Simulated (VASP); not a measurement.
**Relaxed cell of Te2Pt: a test of cutoff and mesh**

How far does the relaxed cell of Te2Pt depend on cutoff and k mesh? The starting structure is a measured crystal structure from the Crystallography Open Database. The first relaxation on each setting starts from this cell expanded by 3 % in volume.

Program: VASP 6.6.1. Level of theory: Kohn-Sham DFT with plane waves and PAW; PBEsol. Results are calculated unless marked as measured.

**1. Set-up**

It takes space group P-3m1 (No. 164, trigonal). Conventional cell: a = 4.026 Å, b = 4.026 Å, c = 5.221 Å, α = 90.00°, β = 90.00°, γ = 120.00°. Pt has 6 Te at 2.68 Å nearest. Nearest to Te lie 3 Pt at 2.68 Å. Farther neighbours and most contacts between anions are not listed.

**2. Reference relaxation**

This run starts from the cell of an earlier relaxation, which isn't shown; the restart sets up the plane waves anew.

INCAR

```
SYSTEM = Te2Pt
PREC = Accurate
ENCUT = 450
EDIFF = 1E-06
NELM = 100
ISMEAR = 1
SIGMA = 0.15
LREAL = .FALSE.
ALGO = Normal
GGA = PS
NBANDS = 17
LORBIT = 11
LWAVE = .FALSE.
LCHARG = .FALSE.
KPAR = 2
IBRION = 2
NSW = 50
ISIF = 3
EDIFFG = -0.004
```

POSCAR

```
Te2Pt
1.0
    4.0436117445      0.0000000000      0.0000000000
   -2.0218058723      3.5018704938      0.0000000000
    0.0000000000      0.0000000000      5.1358178333
Pt Te
1 2
Direct
    0.0000000000      0.0000000000      0.0000000000
    0.6666666667      0.3333333333      0.7378993503
    0.3333333333      0.6666666667      0.2621006497
```

KPOINTS

```
Automatic mesh
0
Gamma
10 10 8
0 0 0
```

Potentials, in the order of the species: Pt and Te (PBE family, release 64).

The run is started by

```console
mpirun -np 2 vasp_std
```

The program printed:

```text
[banner, memory and clock lines left out]
running    2 mpi-ranks, on    1 nodes
 distrk:  each k-point on    1 cores,    2 groups
 distr:  one band on    1 cores,    1 groups

 POSCAR found type information on POSCAR PtTe
 POSCAR found :  2 types and       3 ions
|                                                                             |
|               ----> ADVICE to this user running VASP <----                  |
|                                                                             |
|     You enforced a specific xc type in the INCAR file but a different       |
|     [... a line on the potential file left out ...]
|     I HOPE YOU KNOW WHAT YOU ARE DOING!                                     |
|                                                                             |

 LDA part: xc-table for (Slater+PW92), standard interpolation
 POSCAR, INCAR and KPOINTS ok, starting setup
 FFT: planning ... GRIDC
 FFT: planning ... GRID_SOFT
 FFT: planning ... GRID
 WAVECAR not read
 entering main loop
       N       E                     dE             d eps       ncg     rms          rms(c)
DAV:   1     0.950525976571E+02    0.95053E+02   -0.86011E+03  3220   0.977E+02
DAV:   2    -0.118399643828E+02   -0.10689E+03   -0.10398E+03  4074   0.189E+02
DAV:   3    -0.156783475364E+02   -0.38384E+01   -0.37909E+01  3788   0.373E+01
DAV:   4    -0.157274535047E+02   -0.49106E-01   -0.49082E-01  4256   0.460E+00
DAV:   5    -0.157282428882E+02   -0.78938E-03   -0.78936E-03  3979   0.490E-01    0.136E+01
DAV:   6    -0.154147613103E+02    0.31348E+00   -0.25737E+00  3330   0.135E+01    0.908E+00
DAV:   7    -0.152893191991E+02    0.12544E+00   -0.61665E-01  3294   0.755E+00    0.392E+00
DAV:   8    -0.152570357780E+02    0.32283E-01   -0.78838E-02  3497   0.223E+00    0.104E+00
DAV:   9    -0.152554442815E+02    0.15915E-02   -0.76334E-03  3631   0.706E-01    0.484E-01
DAV:  10    -0.152553867147E+02    0.57567E-04   -0.10762E-03  3658   0.214E-01    0.713E-02
DAV:  11    -0.152553646100E+02    0.22105E-04   -0.14784E-04  3715   0.879E-02    0.453E-02
DAV:  12    -0.152553640720E+02    0.53800E-06   -0.98607E-06  3904   0.198E-02
   1 F= -.15255364E+02 E0= -.15254458E+02  d E =-.152554E+02
 curvature:   0.00 expect dE= 0.000E+00 dE for cont linesearch  0.000E+00
 trial: gam= 0.00000 g(F)=  0.995E-06 g(S)=  0.411E-04 ort = 0.000E+00 (trialstep = 0.100E+01)
 search vector abs. value=  0.421E-04
 bond charge predicted
       N       E                     dE             d eps       ncg     rms          rms(c)
DAV:   1    -0.152556810515E+02   -0.31644E-03   -0.53002E-03  3309   0.589E-01    0.121E-01
DAV:   2    -0.152554209673E+02    0.26008E-03   -0.19495E-03  3295   0.409E-01    0.891E-02
DAV:   3    -0.152553362797E+02    0.84688E-04   -0.22810E-04  3291   0.143E-01    0.290E-02
DAV:   4    -0.152553247822E+02    0.11497E-04   -0.33887E-05  3422   0.292E-02    0.108E-02
DAV:   5    -0.152553222454E+02    0.25369E-05   -0.67099E-06  3397   0.184E-02    0.148E-02
DAV:   6    -0.152553222371E+02    0.82268E-08   -0.75358E-07  1710   0.736E-03
   2 F= -.15255322E+02 E0= -.15254419E+02  d E =0.418348E-04
 trial-energy change:    0.000042  1 .order    0.000020   -0.000042    0.000082
 step:   0.1823(harm=  0.3378)  dis= 0.00003  next Energy=   -15.255368 (dE=-0.370E-05)
 bond charge predicted
       N       E                     dE             d eps       ncg     rms          rms(c)
DAV:   1    -0.152555844294E+02   -0.26218E-03   -0.35999E-03  3295   0.488E-01    0.960E-02
DAV:   2    -0.152554221813E+02    0.16225E-03   -0.12026E-03  3290   0.322E-01    0.675E-02
DAV:   3    -0.152553704329E+02    0.51748E-04   -0.13845E-04  3292   0.112E-01    0.230E-02
DAV:   4    -0.152553642692E+02    0.61637E-05   -0.22261E-05  3358   0.234E-02    0.800E-03
DAV:   5    -0.152553635712E+02    0.69799E-06   -0.40402E-06  3276   0.145E-02
   3 F= -.15255364E+02 E0= -.15254458E+02  d E =0.500775E-06
 curvature:  -0.16 expect dE=-0.134E-06 dE for cont linesearch -0.117E-06
 trial: gam= 0.00000 g(F)=  0.952E-08 g(S)=  0.832E-06 ort =-0.556E-05 (trialstep = 0.836E+00)
 search vector abs. value=  0.841E-06
 reached required accuracy - stopping structural energy minimisation
```

It took 31 s on 2 MPI ranks of Intel Xeon 6975P-C (Granite Rapids), shared host; peak memory 0.46 GiB.

The logs omit lines about the potential files and the build; timing stands in the text.

From OUTCAR (step 2):

```text
ion  position               nearest neighbor table
   1  0.000  0.000  0.000-   2 2.69   3 2.69   2 2.69   3 2.69   2 2.69   3 2.69
   2  0.667  0.333  0.738-   1 2.69   1 2.69   1 2.69   3 3.38   3 3.38   3 3.38   3 3.56   3 3.56
                             3 3.56
   3  0.333  0.667  0.262-   1 2.69   1 2.69   1 2.69   2 3.38   2 3.38   2 3.38   2 3.56   2 3.56
                             2 3.56

  LATTYP: Found a hexagonal cell.
 ALAT       =     4.0436117445
 C/A-ratio  =     1.2701065675

 Subroutine GETGRP returns: Found 12 space group operations
 (whereof 12 operations were pure point group operations)

The static configuration has the point symmetry D_3d.

 Found     94 irreducible k-points:

   k-points           NKPTS =     94   k-points in BZ     NKDIM =     94   number of bands    NBANDS=     17

   dimension x,y,z NGX =    28 NGY =   28 NGZ =   36
   dimension x,y,z NGXF=    56 NGYF=   56 NGZF=   72

   ENCUT  =  450.0 eV  33.07 Ry    5.75 a.u.   6.99  6.99  8.88*2*pi/ulx,y,z

   NELECT =      22.0000    total number of electrons

 k-points in reciprocal lattice and weights: Automatic mesh
   0.00000000  0.00000000  0.00000000       0.001
   0.10000000  0.00000000  0.00000000       0.007
   0.20000000  0.00000000  0.00000000       0.007
   0.30000000  0.00000000  0.00000000       0.007
   0.40000000  0.00000000  0.00000000       0.007
   0.50000000  0.00000000  0.00000000       0.004
   0.10000000  0.10000000  0.00000000       0.007
   0.20000000  0.10000000  0.00000000       0.015
   0.30000000  0.10000000  0.00000000       0.015
[...]
0.40000000  0.20000000  0.50000000       0.007
   0.30000000  0.30000000  0.50000000       0.007

 average (electrostatic) potential at core
       1 -65.8841       2 -86.3464       3 -86.3464

 E-fermi :   8.6293

 k-point     1 :       0.0000    0.0000    0.0000
  band No.  band energies     occupation
    ...
      6       4.9099      2.00000
      7       4.9099      2.00000
      8       6.0079      2.00000
      9       8.1597      2.00009
     10       8.1597      2.00009
     11       9.5564     -0.00000
     12       9.5564     -0.00000
     13      10.2553     -0.00000
     14      11.1729     -0.00000
     15      12.8092      0.00000
    ...

 k-point     2 :       0.1000    0.0000    0.0000
  band No.  band energies     occupation
    ...
      6       4.8148      2.00000
      7       4.8584      2.00000
      8       5.8695      2.00000
      9       7.4328      2.00000
     10       7.8016      2.00000
     11       8.9406     -0.01245
     12       9.8615     -0.00000
     13      10.4975     -0.00000
     14      11.9270      0.00000
     15      13.2798      0.00000
    ...

 k-point     3 :       0.2000    0.0000    0.0000
  band No.  band energies     occupation
    ...
      7       4.7454      2.00000
      8       5.4414      2.00000
      9       6.6047      2.00000
     10       7.1222      2.00000
     11       8.0343      2.00000
     12      10.3896     -0.00000
     13      10.4282     -0.00000
     14      12.5070      0.00000
     15      13.6301      0.00000
     16      15.1503      0.00000
    ...

  Total       -0.0048244     -0.0048244     -0.0022738      0.0000000      0.0000000      0.0000000
  in kB       -0.1062592     -0.1062592     -0.0500820      0.0000000      0.0000000      0.0000000
  external PRESSURE =      -0.0875335 kB  Pullay stress =       0.0000000 kB

  energy-cutoff  :      450.00
  volume of cell :       72.74
      direct lattice vectors                 reciprocal lattice vectors
     4.043939916 -0.000000000 -0.000000000     0.247283595  0.142769250 -0.000000000
    -2.021969958  3.502154699  0.000000000     0.000000000  0.285538500 -0.000000000
     0.000000000  0.000000000  5.136298812     0.000000000  0.000000000  0.194692723

 POSITION                                       TOTAL-FORCE (eV/Angst)
 -----------------------------------------------------------------------------------
     -0.00000      0.00000      0.00000         0.000000      0.000000      0.000000
      2.02197      1.16738      3.79004         0.000000      0.000000      0.000314
     -0.00000      2.33477      1.34626        -0.000000     -0.000000     -0.000314
 -----------------------------------------------------------------------------------
    total drift:                                0.000000     -0.000000     -0.000000

  FREE ENERGIE OF THE ION-ELECTRON SYSTEM (eV)
  ---------------------------------------------------
  free  energy   TOTEN  =       -15.2553635712 eV

  energy  without entropy=      -15.2526480848  energy(sigma->0) =      -15.25445841

 reached required accuracy - stopping structural energy minimisation

 total charge
# of ion       s       p       d       tot
------------------------------------------
    1        0.669   0.631   8.097   9.397
    2        1.398   1.851   0.074   3.323
    3        1.398   1.851   0.074   3.323
--------------------------------------------------
tot          3.465   4.334   8.245  16.043

[... 3 further parts left out ...]
```

CONTCAR:

```
Te2Pt
   1.00000000000000
     4.0439399160118903   -0.0000000000000047   -0.0000000000000000
    -2.0219699580559531    3.5021546986661027    0.0000000000000000
     0.0000000000000000    0.0000000000000000    5.1362988120201818
  Pt              Te
     1     2
Direct
     0.0000000000000000    0.0000000000000000    0.0000000000000000
     0.6666666667000030    0.3333333332999970    0.7378938388116190
     0.3333333332999970    0.6666666667000030    0.2621061611883811
```

The PAW data sets were made with PBE, which is usual practice but a small mismatch for other functionals. The run keeps the 12 symmetry operations of its start, so it cannot find a distortion of lower symmetry.

The reference relaxation ends at 24.248 Å³ an atom.

**3. Relaxation with a cutoff of 230 eV**

Against step 2 the input has ENCUT = 230. This run starts from the cell of an earlier relaxation, which isn't shown; the restart sets up the plane waves anew.

INCAR, as its differences from that of step 2:

```diff
@@ -2,3 +2,3 @@
 PREC = Accurate
-ENCUT = 450
+ENCUT = 230
 EDIFF = 1E-06
```

POSCAR

```
Te2Pt
1.0
    4.0358473053      0.0000000000      0.0000000000
   -2.0179236527      3.4951462922      0.0000000000
    0.0000000000      0.0000000000      5.1190751633
Pt Te
1 2
Direct
    0.0000000000      0.0000000000      0.0000000000
    0.6666666667      0.3333333333      0.7366539975
    0.3333333333      0.6666666667      0.2633460025
```

KPOINTS is that of step 2.

The run is started by

```console
mpirun -np 2 vasp_std
```

The program printed:

```text
[banner, memory and clock lines left out]
running    2 mpi-ranks, on    1 nodes
[...]
[... a notice as in an earlier step ...]

 LDA part: xc-table for (Slater+PW92), standard interpolation
 POSCAR, INCAR and KPOINTS ok, starting setup
[...]
entering main loop
       N       E                     dE             d eps       ncg     rms          rms(c)
DAV:   1     0.507964449705E+02    0.50796E+02   -0.58471E+03  3444   0.550E+02
DAV:   2    -0.138642349647E+02   -0.64661E+02   -0.63156E+02  4236   0.137E+02
DAV:   3    -0.156996173187E+02   -0.18354E+01   -0.18275E+01  3660   0.241E+01
DAV:   4    -0.157203007837E+02   -0.20683E-01   -0.20680E-01  4248   0.274E+00
[...]
DAV:  10    -0.152489287276E+02    0.30534E-04   -0.10375E-03  3644   0.202E-01    0.631E-02
DAV:  11    -0.152489102423E+02    0.18485E-04   -0.14496E-04  3681   0.844E-02    0.458E-02
DAV:  12    -0.152489100759E+02    0.16646E-06   -0.85245E-06  3854   0.176E-02
   1 F= -.15248910E+02 E0= -.15247974E+02  d E =-.152489E+02
[... from here on, the cycles between the ionic steps are left out ...]
   2 F= -.15248875E+02 E0= -.15247923E+02  d E =0.347240E-04
   3 F= -.15249277E+02 E0= -.15248332E+02  d E =-.366753E-03
   4 F= -.15249273E+02 E0= -.15248330E+02  d E =-.363418E-03
   5 F= -.15249276E+02 E0= -.15248332E+02  d E =-.365725E-03
   6 F= -.15249276E+02 E0= -.15248332E+02  d E =-.366410E-03
   7 F= -.15249514E+02 E0= -.15248562E+02  d E =-.237926E-03
   8 F= -.15249646E+02 E0= -.15248685E+02  d E =-.369351E-03
   9 F= -.15249646E+02 E0= -.15248686E+02  d E =-.369506E-03
  10 F= -.15249646E+02 E0= -.15248685E+02  d E =-.369324E-03
  11 F= -.15249639E+02 E0= -.15248678E+02  d E =-.362818E-03
  12 F= -.15249645E+02 E0= -.15248684E+02  d E =-.368201E-03
  13 F= -.15249642E+02 E0= -.15248680E+02  d E =0.244062E-05
  14 F= -.15249652E+02 E0= -.15248690E+02  d E =-.683522E-05
  15 F= -.15249652E+02 E0= -.15248690E+02  d E =-.682959E-05
  16 F= -.15249652E+02 E0= -.15248690E+02  d E =-.702317E-05
  17 F= -.15249660E+02 E0= -.15248695E+02  d E =-.838906E-05
 trial-energy change:   -0.000008  1 .order   -0.000009   -0.000019    0.000001
 step:   1.0180(harm=  1.0180)  dis= 0.00049  next Energy=   -15.249661 (dE=-0.912E-05)
 reached required accuracy - stopping structural energy minimisation
```

It took 45 s on 2 MPI ranks; peak memory 0.31 GiB.

OUTCAR, selected parts (step 3):

```text
  Total        0.0045732      0.0045732      0.0057632     -0.0000000      0.0000000      0.0000000
  in kB        0.1020907      0.1020907      0.1286563     -0.0000000      0.0000000      0.0000000
  external PRESSURE =       0.1109459 kB  Pullay stress =       0.0000000 kB

 POSITION                                       TOTAL-FORCE (eV/Angst)
 -----------------------------------------------------------------------------------
      4.03538      0.00000      0.00000        -0.000000     -0.000000      0.000000
      2.01769      1.16491      3.74364        -0.000000     -0.000000     -0.000588
     -0.00000      2.32983      1.34550         0.000000      0.000000      0.000588
 -----------------------------------------------------------------------------------
    total drift:                                0.000000      0.000000     -0.000000

  FREE ENERGIE OF THE ION-ELECTRON SYSTEM (eV)
  ---------------------------------------------------
  free  energy   TOTEN  =       -15.2496600995 eV

  energy  without entropy=      -15.2467657355  energy(sigma->0) =      -15.24869531

[... 2 parts as in an earlier step ...]

[... 2 further parts left out ...]
[key lines of the parts left out:]
E-fermi :   8.8255
```

Logs of long relaxations may skip ionic steps without a mark.

With a cutoff of 230 eV the cell ends at 23.923 Å³ an atom, -1.34 % from the reference, a by -0.2 % and c by -0.9 %.

**4. Relaxation with a 6×6×4 mesh**

Against step 2 the input has a 6×6×4 mesh. This run starts from the cell of an earlier relaxation, which isn't shown; the restart sets up the plane waves anew.

INCAR, as its differences from that of step 3:

```diff
@@ -2,3 +2,3 @@
 PREC = Accurate
-ENCUT = 230
+ENCUT = 450
 EDIFF = 1E-06
```

POSCAR

```
Te2Pt
1.0
    4.0380290367      0.0000000000      0.0000000000
   -2.0190145184      3.4970357270      0.0000000000
    0.0000000000      0.0000000000      5.1657762959
Pt Te
1 2
Direct
    0.0000000000      0.0000000000      0.0000000000
    0.6666666667      0.3333333333      0.7387506871
    0.3333333333      0.6666666667      0.2612493129
```

KPOINTS

```
Automatic mesh
0
Gamma
6 6 4
0 0 0
```

The run is started by

```console
mpirun -np 2 vasp_std
```

The program printed:

```text
[... set-up lines as in an earlier step ...]
 entering main loop
       N       E                     dE             d eps       ncg     rms          rms(c)
DAV:   1     0.939835544061E+02    0.93984E+02   -0.84915E+03   840   0.973E+02
DAV:   2    -0.119719412839E+02   -0.10596E+03   -0.10304E+03  1059   0.190E+02
DAV:   3    -0.156831023053E+02   -0.37112E+01   -0.36912E+01   927   0.370E+01
DAV:   4    -0.157308902030E+02   -0.47788E-01   -0.47780E-01  1080   0.457E+00
[...]
DAV:  10    -0.152548530695E+02    0.59854E-04   -0.95840E-04   930   0.199E-01    0.635E-02
DAV:  11    -0.152548399888E+02    0.13081E-04   -0.12818E-04   900   0.797E-02    0.493E-02
DAV:  12    -0.152548394370E+02    0.55184E-06   -0.81019E-06   997   0.183E-02
   1 F= -.15254839E+02 E0= -.15255172E+02  d E =-.152548E+02
[...]
2 F= -.15254823E+02 E0= -.15255162E+02  d E =0.162826E-04
[...]
3 F= -.15254836E+02 E0= -.15255175E+02  d E =0.338969E-05
[...]
4 F= -.15254838E+02 E0= -.15255176E+02  d E =0.181825E-05
[...]
5 F= -.15254838E+02 E0= -.15255175E+02  d E =0.107833E-05
[...]
reached required accuracy - stopping structural energy minimisation
```

Run time: 12 s. Hardware: 2 MPI ranks; peak memory 0.35 GiB.

OUTCAR, selected parts (step 4):

```text
  Total       -0.0075426     -0.0075426      0.0009975      0.0000000      0.0000000     -0.0000000
  in kB       -0.1656539     -0.1656539      0.0219065      0.0000000      0.0000000     -0.0000000
  external PRESSURE =      -0.1031338 kB  Pullay stress =       0.0000000 kB

 POSITION                                       TOTAL-FORCE (eV/Angst)
 -----------------------------------------------------------------------------------
      0.00000      0.00000      0.00000        -0.000000      0.000000      0.000000
      2.01904      1.16570      3.81635        -0.000000      0.000000      0.001966
     -0.00000      2.33139      1.34960         0.000000     -0.000000     -0.001966
 -----------------------------------------------------------------------------------
    total drift:                                0.000000      0.000000      0.000000

  FREE ENERGIE OF THE ION-ELECTRON SYSTEM (eV)
  ---------------------------------------------------
  free  energy   TOTEN  =       -15.2548383586 eV

  energy  without entropy=      -15.2558489144  energy(sigma->0) =      -15.25517521

[... 1 part as in an earlier step ...]

[... 3 further parts left out ...]
[key lines of the parts left out:]
E-fermi :   8.6372
```

With a 6×6×4 mesh the cell ends at 24.317 Å³ an atom, +0.29 % from the reference, a by -0.1 % and c by +0.6 %.

[end of part 1 of 2]

[Lines on the potential files, build, host, timing and source positions are cut from VASP's logs without a mark.]

[Logs are printed without paths, hosts, clocks, repeated set-up lines and the standing remarks that a program may print on its own settings, such as how far it seeks lower states.]

[Hosts, paths, dates, database ids (printed as entryN), source tags and the programs' standing remarks are cut or masked in the printed files.]
